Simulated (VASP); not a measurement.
Set up this calculation in VASP 6.6.1, as the native input.

| Property | Result |
| --- | --- |
| Task | single point |
| Functional | r2SCAN |
| Potentials or basis | VASP PAW PBE potentials, release 64 (K_sv, Cd) |
| Cutoff | 520 eV |
| k mesh | 4 × 4 × 4 |
| Occupations | methfessel-paxton, width 0.15 eV |
| Spin | no spin polarisation |
| Dipole correction | no |
| Further INCAR settings | ALGO = Normal; EDIFF = 1e-06; NBANDS = 28 |

K3Cd:

```
K Cd
1.0
     6.05051    0.00000    0.00000
     0.00000    6.05051    0.00000
     0.00000    0.00000    6.05051
K Cd
3 1
Cartesian
  0.0000 3.0253 3.0253
  3.0253 0.0000 3.0253
  3.0253 3.0253 0.0000
  0.0000 0.0000 0.0000
```

The cell comes from a database or a generator and needn't be the stable form of this composition.

The input as run:

POSCAR

```
K3Cd
1.0
    6.0505099381      0.0000000000      0.0000000000
    0.0000000000      6.0505099381      0.0000000000
    0.0000000000      0.0000000000      6.0505099381
K Cd
3 1
Direct
    0.0000000000      0.5000000000      0.5000000000
    0.5000000000      0.0000000000      0.5000000000
    0.5000000000      0.5000000000      0.0000000000
    0.0000000000      0.0000000000      0.0000000000
```

INCAR.step1

```
ALGO     = Normal         # electronic algorithm
EDIFF    = 1E-4           # SCF threshold, eV
ENCUT    = 520            # plane-wave cutoff, eV
GGA      = PE             # functional
ISMEAR   = 1              # smearing method
LASPH    = T              # aspherical terms in the spheres
LCHARG   = F              # write CHGCAR
LREAL    = F              # projectors in reciprocal space
LWAVE    = T              # write WAVECAR
NBANDS   = 28             # bands
NELM     = 100            # most SCF steps
PREC     = Accurate       # precision mode
SIGMA    = 0.15           # smearing width, eV
```

INCAR.step2

```
ALGO     = Normal         # electronic algorithm
EDIFF    = 1E-6           # SCF threshold, eV
ENCUT    = 520            # plane-wave cutoff, eV
ISIF     = 2              # what is computed and relaxed
ISMEAR   = 1              # smearing method
ISTART   = 1            
LASPH    = T              # aspherical terms in the spheres
LCHARG   = F              # write CHGCAR
LMIXTAU  = T            
LREAL    = F              # projectors in reciprocal space
LWAVE    = F              # write WAVECAR
METAGGA  = R2SCAN         # meta-GGA
NBANDS   = 28             # bands
NELM     = 100            # most SCF steps
PREC     = Accurate       # precision mode
SIGMA    = 0.15           # smearing width, eV
```

KPOINTS

```
k-points
0
Gamma
  4 4 4
```

Potentials or basis: VASP PAW PBE potentials, release 64 (K_sv, Cd).

Run with:

```console
$ cat potpaw_PBE.64/K_sv/POTCAR potpaw_PBE.64/Cd/POTCAR > POTCAR
$ cp INCAR.step1 INCAR
$ mpirun -np 1 vasp_std > vasp.out
$ cp INCAR.step2 INCAR
$ mpirun -np 1 vasp_std > vasp.out
```

It gave:

```json
{
 "Pressure": "-0.4 GPa",
 "Band gap on the k mesh": "none (metal or under the smearing width)"
}
```

Caveat: the PAW data sets were made with another functional, which shifts forces and pressure a little.

It took 2.6 min on 1 thread of Intel(R) Xeon(R) Platinum 8488C (Sapphire Rapids), with other jobs on the host, peak memory 0.37 GiB.
